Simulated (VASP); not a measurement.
# RbPdO3 (Pm-3m) in VASP: single point with PBEsol

Aim: the single point of RbPdO3 with PBEsol.

Everything below comes from runs of VASP 6.6.1. Logs are shortened: lines on timing, memory, paths and dates and some standing lists are left out, and cuts for length are marked.

## 1. The cell of the first run

The structure is cubic, space group Pm-3m (No. 221). Conventional cell: a = 4.128 Å, b = 4.128 Å, c = 4.128 Å, α = 90.00°, β = 90.00°, γ = 90.00°. Within 3.8 Å of Rb (site symmetry m-3m) lie 12 O at 2.92 Å and 8 Pd at 3.58 Å. Within 2.7 Å of Pd (site symmetry m-3m) lie 6 O at 2.06 Å. O (site symmetry 4/mmm) has 2 Pd at 2.06 Å within 2.7 Å.

## 2. Single point, PBEsol

File INCAR:

```
SYSTEM = RbPdO3
  PREC = Accurate
  ENCUT = 520
  EDIFF = 1E-6
  ISMEAR = -1
  SIGMA = 0.1
  LREAL = .False.
  LASPH = .True.
  NELM = 100
  ALGO = Normal
  ISIF = 2
  LWAVE = .False.
  LCHARG = .False.
  GGA = PS
  NBANDS = 26
```

File KPOINTS:

```
regular mesh
0
Gamma
  6 6 6
  0 0 0
```

File POSCAR:

```
RbPdO3
1.0
    4.1283090000      0.0000000000      0.0000000000
    0.0000000000      4.1283090000      0.0000000000
    0.0000000000      0.0000000000      4.1283090000
Rb Pd O
1 1 3
Direct
    0.5000000000      0.5000000000      0.5000000000
    0.0000000000      0.0000000000      0.0000000000
    0.0000000000      0.0000000000      0.5000000000
    0.0000000000      0.5000000000      0.0000000000
    0.5000000000      0.0000000000      0.0000000000
```

Potentials or basis: VASP PAW PBE potentials, release 64 (Rb_sv, Pd, O).

Started as:

```bash
> cat potpaw_PBE.64/Rb_sv/POTCAR potpaw_PBE.64/Pd/POTCAR potpaw_PBE.64/O/POTCAR > POTCAR
> mpirun -np 1 vasp_std > vasp.out
```

OUTCAR:

```text
SYSTEM = RbPdO3
   PREC = Accurate
   ENCUT = 520
   EDIFF = 1E-6
   ISMEAR = -1
   LREAL = .False.
   LASPH = .True.
   NELM = 100
   ISIF = 2
   GGA = PS

 ion  position               nearest neighbor table
   1  0.500  0.500  0.500-   3 2.92   4 2.92   5 2.92   4 2.92   5 2.92   3 2.92   5 2.92   5 2.92
                             3 2.92   4 2.92   4 2.92   3 2.92   2 3.58   2 3.58   2 3.58   2 3.58
   2  0.000  0.000  0.000-   3 2.06   4 2.06   5 2.06   3 2.06   4 2.06   5 2.06   1 3.58   1 3.58
                             1 3.58   1 3.58   1 3.58   1 3.58   1 3.58   1 3.58
   3  0.000  0.000  0.500-   2 2.06   2 2.06   1 2.92   1 2.92   1 2.92   1 2.92
   4  0.000  0.500  0.000-   2 2.06   2 2.06   1 2.92   1 2.92   1 2.92   1 2.92
   5  0.500  0.000  0.000-   2 2.06   2 2.06   1 2.92   1 2.92   1 2.92   1 2.92

  LATTYP: Found a simple cubic cell.
 ALAT       =     4.1283090000

  Lattice vectors:

 A1 = (   4.1283090000,   0.0000000000,   0.0000000000)
 A2 = (   0.0000000000,   4.1283090000,   0.0000000000)
 A3 = (   0.0000000000,   0.0000000000,   4.1283090000)

Analysis of symmetry for initial positions (statically):
=====================================================================
 Subroutine PRICEL returns:
 Original cell was already a primitive cell.

 Routine SETGRP: Setting up the symmetry group for a
 simple cubic supercell.

 Subroutine GETGRP returns: Found 48 space group operations
 (whereof 48 operations were pure point group operations)
 out of a pool of 48 trial point group operations.

The static configuration has the point symmetry O_h .

Analysis of symmetry for dynamics (positions and initial velocities):
=====================================================================
 Subroutine PRICEL returns:
 Original cell was already a primitive cell.

 Routine SETGRP: Setting up the symmetry group for a
 simple cubic supercell.

 Subroutine GETGRP returns: Found 48 space group operations
 (whereof 48 operations were pure point group operations)
 out of a pool of 48 trial point group operations.

The dynamic configuration has the point symmetry O_h .

 Subroutine INISYM returns: Found 48 space group operations
 (whereof 48 operations are pure point group operations),
 and found     1 'primitive' translations

----------------------------------------------------------------------------------------

[... 93 lines left out ...]
   EDIFF  = 0.1E-05   stopping-criterion for ELM
   LREAL  =      F    real-space projection
   EDIFFG = 0.1E-04   stopping-criterion for IOM
   NSW    =      0    number of steps for IOM
   IBRION =     -1    ionic relax: 0-MD 1-quasi-New 2-CG
   NFREE  =      0    steps in history (QN), initial steepest desc. (CG)
   ISIF   =      2    stress and relaxation
   ISYM   =      2    0-nonsym 1-usesym 2-fastsym
   POTIM  = 0.5000    time-step for ionic-motion
   TEBEG  =    0.0;   TEEND  =   0.0 temperature during run
   PSTRESS=    0.0 pullay stress
   NELECT =      37.0000    total number of electrons
   NUPDOWN=      -1.0000    fix difference up-down
   EMIN   =  10.00;   EMAX   =-10.00  energy-range for DOS
   EFERMI =   0.00;   METHOD = LEGACY
   ISMEAR =    -1;   SIGMA  =   0.10  broadening in eV -4-tet -1-fermi 0-gaus
   EFERMI_NEDOS =   21; number of points for ismear=-14 and -15
   IALGO  =     38    algorithm
   IMIX   =      4    mixing-type and parameters
     AMIX     =   0.40;   BMIX     =  1.00
     AMIX_MAG =   1.60;   BMIX_MAG =  1.00
  volume/ion in A,a.u.               =      14.07        94.96
  Fermi-wavevector in a.u.,A,eV,Ry     =   1.321407  2.497097 23.757350  1.746116
  Thomas-Fermi vector in A             =   2.451163
   LORBIT       =      0    0 simple, 1 ext, 2 COOP (PROOUT), +10 PAW based schemes
   GGA     = PS    functional components
   LHFCALC =     F    Hartree Fock is set to
   AEXX    =    0.0000 exact exchange contribution
   IVDW    =     0    specifies the selected vdW correction
   LEPSILON=     F    determine dielectric tensor
   LRPA    =     F    only Hartree local field effects (RPA)
 non-spin polarized calculation
  energy-cutoff  :      520.00
  volume of cell :       70.36
 maximum number of plane-waves:      1924
 NGX is ok and might be reduce to    32
   NGX = 15   NGY = 15   NGZ = 15

 number of electron      37.0000019 magnetization

 Free energy of the ion-electron system (eV)
  ---------------------------------------------------
  ext. energy  EPLUGINS =         0.00000000
  ---------------------------------------------------
  free energy    TOTEN  =       -24.70561470 eV

  energy without entropy =      -24.44642142  energy(sigma->0) =      -24.57601806

 E-fermi :   1.7346     XC(G=0): -10.7914

 val. band max:        1.7316844306   @ k =   0.5000   0.5000   0.0000
 cond. band min:       1.7432256902   @ k =   0.5000   0.1667   0.1667
 fundamental gap:      0.0115412595
 Fermi energy:         1.7345994601

 k-point     1 :       0.0000    0.0000    0.0000
  band No.  band energies     occupation
      1     -21.7646      2.00000
      2     -15.3502      2.00000
      3     -14.6477      2.00000
      4     -14.6477      2.00000
      5      -6.0073      2.00000
      6      -6.0073      2.00000
[... 569 lines left out ...]
     25      13.6225      0.00000
     26      14.8888      0.00000

------------------------ aborting loop because EDIFF is reached ----------------------------------------

  FORCE on cell =-STRESS in cart. coord.  units (eV):
  Direction    XX          YY          ZZ          XY          YZ          ZX
  --------------------------------------------------------------------------------------
  -------------------------------------------------------------------------------------
  Total       -3.7517120     -3.7517120     -3.7517120     -0.0000000     -0.0000000     -0.0000000
  in kB      -85.4325735    -85.4325735    -85.4325735     -0.0000000     -0.0000000     -0.0000000
  external PRESSURE =     -85.4325735 kB  Pullay stress =       0.0000000 kB

 VOLUME and BASIS-vectors are now :
 -----------------------------------------------------------------------------
  energy-cutoff  :      520.00
  volume of cell :       70.36
      direct lattice vectors                 reciprocal lattice vectors
     4.128309000  0.000000000  0.000000000     0.242229930  0.000000000  0.000000000
     0.000000000  4.128309000  0.000000000     0.000000000  0.242229930  0.000000000
     0.000000000  0.000000000  4.128309000     0.000000000  0.000000000  0.242229930

 POSITION                                       TOTAL-FORCE (eV/Angst)
 -----------------------------------------------------------------------------------
      2.06415      2.06415      2.06415         0.000000      0.000000      0.000000
      0.00000      0.00000      0.00000         0.000000      0.000000      0.000000
      0.00000      0.00000      2.06415         0.000000      0.000000      0.000000
      0.00000      2.06415      0.00000         0.000000      0.000000      0.000000
      2.06415      0.00000      0.00000         0.000000      0.000000      0.000000
 -----------------------------------------------------------------------------------
    total drift:                                0.000000      0.000000     -0.000000

  FREE ENERGIE OF THE ION-ELECTRON SYSTEM (eV)
  ---------------------------------------------------
  free  energy   TOTEN  =       -24.7056147045 eV

  energy  without entropy=      -24.4464214218  energy(sigma->0) =      -24.57601806
```

OSZICAR:

```text
N       E                     dE             d eps       ncg     rms          rms(c)
DAV:   1     0.235520028029E+03    0.23552E+03   -0.18904E+04  1040   0.133E+03
DAV:   2    -0.187585203412E+02   -0.25428E+03   -0.24537E+03  1252   0.306E+02
DAV:   3    -0.342695104743E+02   -0.15511E+02   -0.15368E+02  1384   0.786E+01
DAV:   4    -0.346951751648E+02   -0.42566E+00   -0.42528E+00  1546   0.904E+00
DAV:   5    -0.347009770025E+02   -0.58018E-02   -0.58015E-02  1346   0.823E-01    0.272E+01
DAV:   6    -0.343622548100E+02    0.33872E+00   -0.53821E+01  1152   0.657E+01    0.477E+01
DAV:   7    -0.250015834160E+02    0.93607E+01   -0.15841E+01  1116   0.446E+01    0.870E+00
DAV:   8    -0.248214804171E+02    0.18010E+00   -0.33337E+00  1240   0.143E+01    0.355E+00
DAV:   9    -0.248029615458E+02    0.18519E-01   -0.75785E-01  1202   0.929E+00    0.328E+00
DAV:  10    -0.247054943932E+02    0.97467E-01   -0.16291E-01  1196   0.444E+00    0.565E-01
DAV:  11    -0.247063177652E+02   -0.82337E-03   -0.12493E-02  1456   0.700E-01    0.263E-01
DAV:  12    -0.247056155225E+02    0.70224E-03   -0.10657E-03  1192   0.338E-01    0.595E-02
DAV:  13    -0.247056200555E+02   -0.45330E-05   -0.15933E-04  1392   0.825E-02    0.230E-02
DAV:  14    -0.247056143469E+02    0.57086E-05   -0.16007E-05  1346   0.433E-02    0.632E-03
DAV:  15    -0.247056147045E+02   -0.35763E-06   -0.16410E-06   900   0.876E-03
   1 F= -.24705615E+02 E0= -.24576018E+02  d E =-.259193E+00
```

Run time: 43 s. Hardware: 1 thread of Intel Xeon 8259CL, shared host; peak memory 0.19 GiB.

What came out:

| Item | Value |
| --- | --- |
| Free energy | -24.7056 eV |
| Pressure | -8.5 GPa |
| Band gap on the k mesh | zero (an odd number of electrons rules out a gap without spin polarisation) |

Levels at points of the mesh, in eV from the Fermi level:
| k point | band 15 | band 16 | band 17 | band 18 | band 19 | band 20 | band 21 | band 22 | band 23 | band 24 |
| --- | --- | --- | --- | --- | --- | --- | --- | --- | --- | --- |
| (0.00, 0.00, 0.00) | -1.77 | -0.93 | -0.93 | -0.93 | -0.56 | -0.56 | -0.56 | 6.19 | 8.02 | 8.02 |
| (0.50, 0.00, 0.00) | -1.77 | -1.31 | -0.94 | -0.94 | 0.17 | 0.17 | 1.32 | 9.01 | 9.42 | 9.64 |
| (0.50, 0.50, 0.00) | -1.02 | -0.30 | -0.13 | -0.09 | 0.00 | 0.00 | 3.64 | 9.61 | 10.43 | 11.75 |
| (0.50, 0.50, 0.50) | -0.10 | -0.10 | 0.33 | 0.33 | 0.33 | 3.64 | 3.64 | 8.62 | 8.62 | 8.62 |

Caveat: the cell stands under tension; the PAW data sets were made with another functional, which shifts forces and pressure a little; an odd number of electrons without spin polarisation forces a metal; a magnetic or distorted state may lie lower.
